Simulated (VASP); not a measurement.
# Adsorption of I2 on the (1 1 0) face of CaF2, part 8 of 11

Does I2 stick to the (1 1 0) face of CaF2, and does it stay whole? The molecule starts over a bridge site, tilted. The start is a cell from a database of measured crystal structures.

VASP 6.6.1, plane waves and PAW; the level of theory is named at each step.

So far. Step 9 (Other level, slab with the molecule, functional PBE …): Energy at zero smearing: -138.8650 eV, to be combined with the other two runs at this level. Step 10 (Other level, clean slab, functional PBE, disp none): Energy at zero smearing: -135.9158 eV, to be combined with the other two runs at this level.

**11. Other level, free molecule, functional PBE, disp none**

This step: PBE; plane waves and PAW (I) (VASP 6.6.1).

System of this step: I2. The cell holds 2 atoms: 2 I. Its edges and angles: a = 13.000 Å, b = 12.500 Å, c = 14.000 Å, α = 90.0°, β = 90.0°, γ = 90.0°. Vacuum lies along a, b and c.

Contents of INCAR:

```
SYSTEM = I
PREC = Normal
ENCUT = 400
EDIFF = 1E-05
NELM = 120
ISMEAR = 0
SIGMA = 0.01
LREAL = Auto
ALGO = Fast
GGA = PE
NBANDS = 13
LORBIT = 11
LWAVE = .FALSE.
LCHARG = .FALSE.
NCORE = 4
ISYM = 0
```

Contents of POSCAR:

```
I
1.0
   13.0000000000      0.0000000000      0.0000000000
    0.0000000000     12.5000000000      0.0000000000
    0.0000000000      0.0000000000     14.0000000000
I
2
Direct
    0.4296049600      0.4713577033      0.5645472735
    0.5703950400      0.5286422967      0.4354527265
```

Contents of KPOINTS:

```
Automatic mesh
0
Gamma
1 1 1
0 0 0
```

PAW data sets: I (PBE family, release 64).

Run with:

```console
mpirun -np 4 vasp_gam
```

What it wrote:

```text
[banner, memory and clock lines left out]
running    4 mpi-ranks, on    1 nodes
 distrk:  each k-point on    4 cores,    1 groups
 distr:  one band on    4 cores,    1 groups

 POSCAR found type information on POSCAR I
 POSCAR found :  1 types and       2 ions
 [... a notice as in an earlier step ...]

 LDA part: xc-table for (Slater+PW92), standard interpolation
 POSCAR, INCAR and KPOINTS ok, starting setup
 FFT: planning ... GRIDC
 FFT: planning ... GRID_SOFT
 FFT: planning ... GRID
 WAVECAR not read
 entering main loop
       N       E                     dE             d eps       ncg     rms          rms(c)
DAV:   1     0.124575788651E+03    0.12458E+03   -0.23929E+03    26   0.481E+02
DAV:   2     0.414408317350E+02   -0.83135E+02   -0.80385E+02    39   0.666E+01
DAV:   3    -0.678888182363E+00   -0.42120E+02   -0.41984E+02    44   0.619E+01
DAV:   4    -0.285489573327E+01   -0.21760E+01   -0.21757E+01    26   0.202E+01
DAV:   5    -0.289271856829E+01   -0.37823E-01   -0.37822E-01    36   0.408E+00    0.558E+00
RMM:   6    -0.272449325921E+01    0.16823E+00   -0.11271E-01    29   0.185E+00    0.345E+00
RMM:   7    -0.264702257891E+01    0.77471E-01   -0.29976E-01    34   0.300E+00    0.290E-01
RMM:   8    -0.264851198621E+01   -0.14894E-02   -0.29110E-02    36   0.142E+00    0.149E-01
RMM:   9    -0.265038649812E+01   -0.18745E-02   -0.78039E-03    38   0.687E-01    0.109E-01
RMM:  10    -0.265148556660E+01   -0.10991E-02   -0.10155E-03    34   0.268E-01    0.495E-02
RMM:  11    -0.265321041203E+01   -0.17248E-02   -0.81665E-04    36   0.182E-01    0.180E-02
RMM:  12    -0.265415166008E+01   -0.94125E-03   -0.25911E-04    36   0.101E-01    0.377E-02
RMM:  13    -0.265527214026E+01   -0.11205E-02   -0.25496E-04    34   0.764E-02    0.269E-02
RMM:  14    -0.265549809677E+01   -0.22596E-03   -0.59991E-05    35   0.401E-02    0.838E-03
RMM:  15    -0.265582944137E+01   -0.33134E-03   -0.49939E-05    34   0.305E-02    0.611E-03
RMM:  16    -0.265590401314E+01   -0.74572E-04   -0.11166E-05    29   0.165E-02    0.745E-03
RMM:  17    -0.265596618967E+01   -0.62177E-04   -0.50675E-06    29   0.107E-02    0.187E-03
RMM:  18    -0.265597699813E+01   -0.10808E-04   -0.18136E-06    28   0.659E-03    0.110E-03
RMM:  19    -0.265599387120E+01   -0.16873E-04   -0.79791E-07    25   0.481E-03    0.593E-04
RMM:  20    -0.265599655907E+01   -0.26879E-05   -0.40149E-07    23   0.398E-03
   1 F= -.26559966E+01 E0= -.26559966E+01  d E =-.861780E-23
```

It took 7.2 s on 4 MPI ranks of Intel Xeon Platinum 8488C (Sapphire Rapids), shared host; peak memory 0.94 GiB.

OUTCAR, selected parts (step 11):

```text
   NELECT =      14.0000    total number of electrons

 E-fermi :  -5.8764

 k-point     1 :       0.0000    0.0000    0.0000
  band No.  band energies     occupation
    ...
      3      -9.3099      2.00000
      4      -7.5693      2.00000
      5      -7.5687      2.00000
      6      -5.9465      2.00000
      7      -5.9459      2.00000
      8      -4.1069      0.00000
      9      -0.3809      0.00000
     10       0.5479      0.00000
     11       0.5729      0.00000
     12       0.7441      0.00000
    ...

  Total        0.1772810     -0.0141350      0.1666028      0.0684581     -0.0635147     -0.1687000
  in kB        0.1248508     -0.0099547      0.1173307      0.0482119     -0.0447305     -0.1188076
  external PRESSURE =       0.0774090 kB  Pullay stress =       0.0000000 kB

 POSITION                                       TOTAL-FORCE (eV/Angst)
 -----------------------------------------------------------------------------------
      5.58486      5.89197      7.90366        -0.094160     -0.039673      0.092850
      7.41514      6.60803      6.09634         0.094160      0.039673     -0.092850
 -----------------------------------------------------------------------------------
    total drift:                                0.000061      0.000044     -0.000037

  FREE ENERGIE OF THE ION-ELECTRON SYSTEM (eV)
  ---------------------------------------------------
  free  energy   TOTEN  =        -2.6559965591 eV

  energy  without entropy=       -2.6559965591  energy(sigma->0) =       -2.65599656

[... 5 parts as in an earlier step ...]

[... 4 further parts left out ...]
```

Numbers from this step:

| Property | Result |
| --- | --- |
| electronic cycles | 20 |
| electrons | 14 |
| free energy (TOTEN) | -2.656 eV |
| gap between the highest filled and lowest empty level | 1.839 eV |

Force by atom:

| atom | x (eV/Å) | y (eV/Å) | z (eV/Å) | size |
| --- | --- | --- | --- | --- |
| I1 | -0.094 | -0.040 | 0.093 | 0.138 |
| I2 | 0.094 | 0.040 | -0.093 | 0.138 |

Energy at zero smearing: -2.6560 eV, to be combined with the other two runs at this level.

**12. Other level, slab with the molecule, functional PBE, disp D3(BJ)**

This step: PBE with D3(BJ); plane waves and PAW (Ca_pv, F, I) (VASP 6.6.1).

System of this step: Ca4IF8. The cell holds 26 atoms: 8 Ca, 16 F and 2 I. Cell: a = 7.725 Å, b = 5.463 Å, c = 25.665 Å, α = 90.0°, β = 90.0°, γ = 90.0°. It derives from CaF2. Vacuum lies along c.

Contents of INCAR:

```
SYSTEM = Ca4IF8
PREC = Normal
ENCUT = 400
EDIFF = 1E-05
NELM = 120
ISMEAR = 0
SIGMA = 0.05
LREAL = Auto
ALGO = Fast
GGA = PE
IVDW = 12
LORBIT = 11
LWAVE = .FALSE.
LCHARG = .FALSE.
NCORE = 4
IDIPOL = 3
LDIPOL = .TRUE.
DIPOL = 0.5 0.5 0.423
ISYM = 0
```

Contents of POSCAR:

```
Ca4IF8
1.0
    7.7251415845      0.0000000000      0.0000000000
    0.0000000000      5.4625000000      0.0000000000
    0.0000000000      0.0000000000     25.6649561883
Ca F I
8 16 2
Direct
    0.2500000000      0.5000000000      0.2902790900
    0.7500000000      0.5000000000      0.2902790900
    0.5000000000      0.0000000000      0.3655289900
    0.0000000000      0.0000000000      0.3655289900
    0.7503650675      0.5014076944      0.4424857380
    0.2504982758      0.4942563428      0.4434021387
    0.0030276239      0.9922717215      0.5105035193
    0.4957677037      0.9910473468      0.5111516725
    0.5000000000      0.7500000000      0.2902790900
    0.0000000000      0.7500000000      0.2902790900
    0.5000000000      0.2500000000      0.2902790900
    0.0000000000      0.2500000000      0.2902790900
    0.7500000000      0.2500000000      0.3655289900
    0.2500000000      0.2500000000      0.3655289900
    0.7500000000      0.7500000000      0.3655289900
    0.2500000000      0.7500000000      0.3655289900
    0.0017267587      0.7452386775      0.4393426530
    0.4988791876      0.7452510464      0.4397629688
    0.9971675546      0.2480071738      0.4408876890
    0.5038473454      0.2471506352      0.4412733794
    0.2494422925      0.2310644289      0.5150038855
    0.7533786406      0.2451728235      0.5184950723
    0.2494080624      0.7547007554      0.5154239232
    0.7510679554      0.7639104069      0.5138073204
    0.5897592749      0.0681861427      0.7147557117
    0.6869423976      0.2049066518      0.6178038073
```

Contents of KPOINTS:

```
Automatic mesh
0
Gamma
2 3 1
0 0 0
```

PAW data sets: Ca_pv, F and I (PBE family, release 64).

Run with:

```console
mpirun -np 4 vasp_std
```

What it wrote:

```text
[... set-up lines as in an earlier step ...]
 entering main loop
       N       E                     dE             d eps       ncg     rms          rms(c)
[... 15 cycles as in an earlier step ...]
WARNING in EDDRMM: call to ZHEGV failed, returncode =   8  4     68
[... 5 cycles as in an earlier step ...]
WARNING in EDDRMM: call to ZHEGV failed, returncode =   6  3     81
[... 1 cycle as in an earlier step ...]
WARNING in EDDRMM: call to ZHEGV failed, returncode =   6  3     85
[... 2 cycles as in an earlier step ...]
   1 F= -.14188930E+03 E0= -.14188930E+03  d E =-.477614E-12
```

The job ended after 89 s (4 MPI ranks; peak memory 0.95 GiB).

From OUTCAR (step 12):

```text
 Edisp (eV)   -3.02426

  Total     -27.14209   -17.62952   -18.47751     0.08713     0.26051    -0.08487
  in kB     -40.15277   -26.08030   -27.33479     0.12889     0.38539    -0.12556
  external pressure =      -31.19 kB  Pullay stress =        0.00 kB

 POSITION                                       TOTAL-FORCE (eV/Angst)
 -----------------------------------------------------------------------------------
      1.93129      2.73125      7.45000        -0.001845      0.024551      1.321059
      5.79386      2.73125      7.45000         0.001924     -0.000934      1.296407
      3.86257      0.00000      9.38129        -0.012809     -0.036274     -0.587855
      0.00000      0.00000      9.38129         0.018705     -0.032589     -0.627149
      5.79668      2.73894     11.35638        -0.010467      0.006783      0.052347
      1.93513      2.69988     11.37990         0.001472      0.030045      0.042383
      0.02339      5.42028     13.10205         0.035347     -0.014573      0.009059
      3.82988      5.41360     13.11869        -0.038110     -0.029432      0.010442
      3.86257      4.09688      7.45000         0.009930     -0.543927     -0.410502
      0.00000      4.09688      7.45000        -0.009221     -0.544756     -0.404705
      3.86257      1.36563      7.45000         0.000201      0.541290     -0.432618
      0.00000      1.36563      7.45000         0.000435      0.542556     -0.421145
      5.79386      1.36563      9.38129        -0.002609      0.159916     -0.048528
      1.93129      1.36563      9.38129         0.014556      0.140987      0.042927
[...]
-----------------------------------------------------------------------------------
    total drift:                               -0.005260      0.036628     -0.017608

  FREE ENERGIE OF THE ION-ELECTRON SYSTEM (eV)
  ---------------------------------------------------
  free  energy   TOTEN  =      -141.8892971098 eV

  energy  without entropy=     -141.8892971098  energy(sigma->0) =     -141.88929711

[... 2 parts as in an earlier step ...]

[... 1 further part left out ...]
[key lines of the parts left out:]
E-fermi :  -2.5431
```

Energy at zero smearing: -141.8893 eV, to be combined with the other two runs at this level.

**13. Other level, clean slab, functional PBE, disp D3(BJ)**

This step: PBE with D3(BJ); plane waves and PAW (Ca_pv, F) (VASP 6.6.1).

System of this step: CaF2. The cell holds 24 atoms: 8 Ca and 16 F. Cell: a = 7.725 Å, b = 5.463 Å, c = 25.665 Å, α = 90.0°, β = 90.0°, γ = 90.0°. It derives from CaF2. Vacuum lies along c.

Contents of INCAR:

```
SYSTEM = CaF2
PREC = Normal
ENCUT = 400
EDIFF = 1E-05
NELM = 120
ISMEAR = 0
SIGMA = 0.05
LREAL = Auto
ALGO = Fast
GGA = PE
IVDW = 12
NBANDS = 112
LORBIT = 11
LWAVE = .FALSE.
LCHARG = .FALSE.
NCORE = 4
IDIPOL = 3
LDIPOL = .TRUE.
DIPOL = 0.5 0.5 0.403
```

Contents of POSCAR:

```
CaF2
1.0
    7.7251415845      0.0000000000      0.0000000000
    0.0000000000      5.4625000000      0.0000000000
    0.0000000000      0.0000000000     25.6649561883
Ca F
8 16
Direct
    0.2500000000      0.5000000000      0.2902790900
    0.7500000000      0.5000000000      0.2902790900
    0.5000000000      0.0000000000      0.3655289900
    0.0000000000      0.0000000000      0.3655289900
    0.7500000000      0.5000000000      0.4443259747
    0.2500000000      0.5000000000      0.4443259747
    0.0000000000      0.0000000000      0.5106866315
    0.5000000000      0.0000000000      0.5106866315
    0.5000000000      0.7500000000      0.2902790900
    0.0000000000      0.7500000000      0.2902790900
    0.5000000000      0.2500000000      0.2902790900
    0.0000000000      0.2500000000      0.2902790900
    0.7500000000      0.2500000000      0.3655289900
    0.2500000000      0.2500000000      0.3655289900
    0.7500000000      0.7500000000      0.3655289900
    0.2500000000      0.7500000000      0.3655289900
    0.0000000000      0.7488802941      0.4408737186
    0.5000000000      0.7488802941      0.4408737186
    0.0000000000      0.2511197059      0.4408737186
    0.5000000000      0.2511197059      0.4408737186
    0.2500000000      0.2371365437      0.5169037253
    0.7500000000      0.2371365437      0.5169037253
    0.2500000000      0.7628634563      0.5169037253
    0.7500000000      0.7628634563      0.5169037253
```

KPOINTS is that of step 12.

PAW data sets: Ca_pv and F (PBE family, release 64).

Run with:

```console
mpirun -np 4 vasp_std
```

What it wrote:

```text
[... set-up lines as in an earlier step ...]
 entering main loop
       N       E                     dE             d eps       ncg     rms          rms(c)
[... 19 cycles as in an earlier step ...]
WARNING in EDDRMM: call to ZHEGV failed, returncode =   6  3     44
[... 4 cycles as in an earlier step ...]
   1 F= -.13857326E+03 E0= -.13857326E+03  d E =-.395949E-11
```

Elapsed: 92 s, on 4 MPI ranks; peak memory 0.94 GiB; 6.1 min of CPU time.

OUTCAR, selected parts (step 13):

```text
 Edisp (eV)   -2.65743

  Total     -28.17890   -17.41656   -19.35289     0.00000     0.00000     0.00000
  in kB     -41.68657   -25.76526   -28.62978     0.00000     0.00000     0.00000
  external pressure =      -32.03 kB  Pullay stress =        0.00 kB

 POSITION                                       TOTAL-FORCE (eV/Angst)
 -----------------------------------------------------------------------------------
      1.93129      2.73125      7.45000        -0.000000      0.000000      1.324654
      5.79386      2.73125      7.45000        -0.000000     -0.000000      1.324654
      3.86257      0.00000      9.38129        -0.000000     -0.000000     -0.626201
      0.00000      0.00000      9.38129        -0.000000     -0.000000     -0.626201
      5.79386      2.73125     11.40361        -0.000000     -0.000000     -0.017641
      1.93129      2.73125     11.40361        -0.000000      0.000000     -0.017641
      0.00000      0.00000     13.10675        -0.000000      0.000000     -0.040994
      3.86257      0.00000     13.10675        -0.000000      0.000000     -0.040994
      3.86257      4.09688      7.45000        -0.000000     -0.537304     -0.416560
      0.00000      4.09688      7.45000        -0.000000     -0.537304     -0.416560
      3.86257      1.36563      7.45000         0.000000      0.537304     -0.416560
      0.00000      1.36563      7.45000         0.000000      0.537304     -0.416560
      5.79386      1.36563      9.38129         0.000000      0.162027      0.040362
      1.93129      1.36563      9.38129        -0.000000      0.162027      0.040362
[...]
-----------------------------------------------------------------------------------
    total drift:                                0.000000      0.000000      0.001528

  FREE ENERGIE OF THE ION-ELECTRON SYSTEM (eV)
  ---------------------------------------------------
  free  energy   TOTEN  =      -138.5732574862 eV

  energy  without entropy=     -138.5732574862  energy(sigma->0) =     -138.57325749

[... 2 parts as in an earlier step ...]

[... 1 further part left out ...]
[key lines of the parts left out:]
E-fermi :  -4.2251
```

Energy at zero smearing: -138.5733 eV, to be combined with the other two runs at this level.

**14. Other level, free molecule, functional PBE, disp D3(BJ)**

This step: PBE with D3(BJ); plane waves and PAW (I) (VASP 6.6.1).

System of this step: I2. The cell holds 2 atoms: 2 I. Its edges and angles: a = 13.000 Å, b = 12.500 Å, c = 14.000 Å, α = 90.0°, β = 90.0°, γ = 90.0°. Vacuum lies along a, b and c.

Contents of INCAR:

```
SYSTEM = I
PREC = Normal
ENCUT = 400
EDIFF = 1E-05
NELM = 120
ISMEAR = 0
SIGMA = 0.01
LREAL = Auto
ALGO = Fast
GGA = PE
IVDW = 12
NBANDS = 13
LORBIT = 11
LWAVE = .FALSE.
LCHARG = .FALSE.
NCORE = 4
ISYM = 0
```

Contents of POSCAR:

```
I
1.0
   13.0000000000      0.0000000000      0.0000000000
    0.0000000000     12.5000000000      0.0000000000
    0.0000000000      0.0000000000     14.0000000000
I
2
Direct
    0.4296049600      0.4713577033      0.5645472735
    0.5703950400      0.5286422967      0.4354527265
```

Contents of KPOINTS:

```
Automatic mesh
0
Gamma
1 1 1
0 0 0
```

Potentials, in the order of the species: I (PBE family, release 64).

Run with:

```console
mpirun -np 4 vasp_gam
```

What it wrote:

```text
[... set-up lines as in an earlier step ...]
 entering main loop
       N       E                     dE             d eps       ncg     rms          rms(c)
[... 20 cycles as in an earlier step ...]
   1 F= -.27050818E+01 E0= -.27050818E+01  d E =-.861780E-23
```

Elapsed: 9.2 s, on 4 MPI ranks; peak memory 0.97 GiB.

OUTCAR, selected parts (step 14):

```text
 Edisp (eV)   -0.04909

  Total       0.17131    -0.01670     0.16130     0.06694    -0.06199    -0.16481
  in kB       0.12065    -0.01176     0.11360     0.04714    -0.04366    -0.11607
  external pressure =        0.07 kB  Pullay stress =        0.00 kB

 POSITION                                       TOTAL-FORCE (eV/Angst)
 -----------------------------------------------------------------------------------
      5.58486      5.89197      7.90366        -0.091985     -0.038822      0.090671
      7.41514      6.60803      6.09634         0.091985      0.038822     -0.090671
 -----------------------------------------------------------------------------------
    total drift:                                0.000061      0.000044     -0.000037

  FREE ENERGIE OF THE ION-ELECTRON SYSTEM (eV)
  ---------------------------------------------------
  free  energy   TOTEN  =        -2.7050817808 eV

  energy  without entropy=       -2.7050817808  energy(sigma->0) =       -2.70508178

[... 2 parts as in an earlier step ...]

[... 1 further part left out ...]
[key lines of the parts left out:]
E-fermi :  -5.8764
```

Energy at zero smearing: -2.7051 eV, to be combined with the other two runs at this level.

(Continued in part 9 of 11.)

[Lines on the potential files, build, host, timing and source positions are cut from VASP's logs without a mark.]

[Logs are printed without paths, hosts, clocks, repeated set-up lines and the standing remarks that a program may print on its own settings, such as how far it seeks lower states.]

[Hosts, paths, dates, database ids (printed as entryN), source tags and the programs' standing remarks are cut or masked in the printed files.]

[Runs that stopped without an error message from VASP are left out.]

[In band tables of VASP the shares of atoms and orbitals are scaled to a sum of 1 inside the atoms' spheres.]
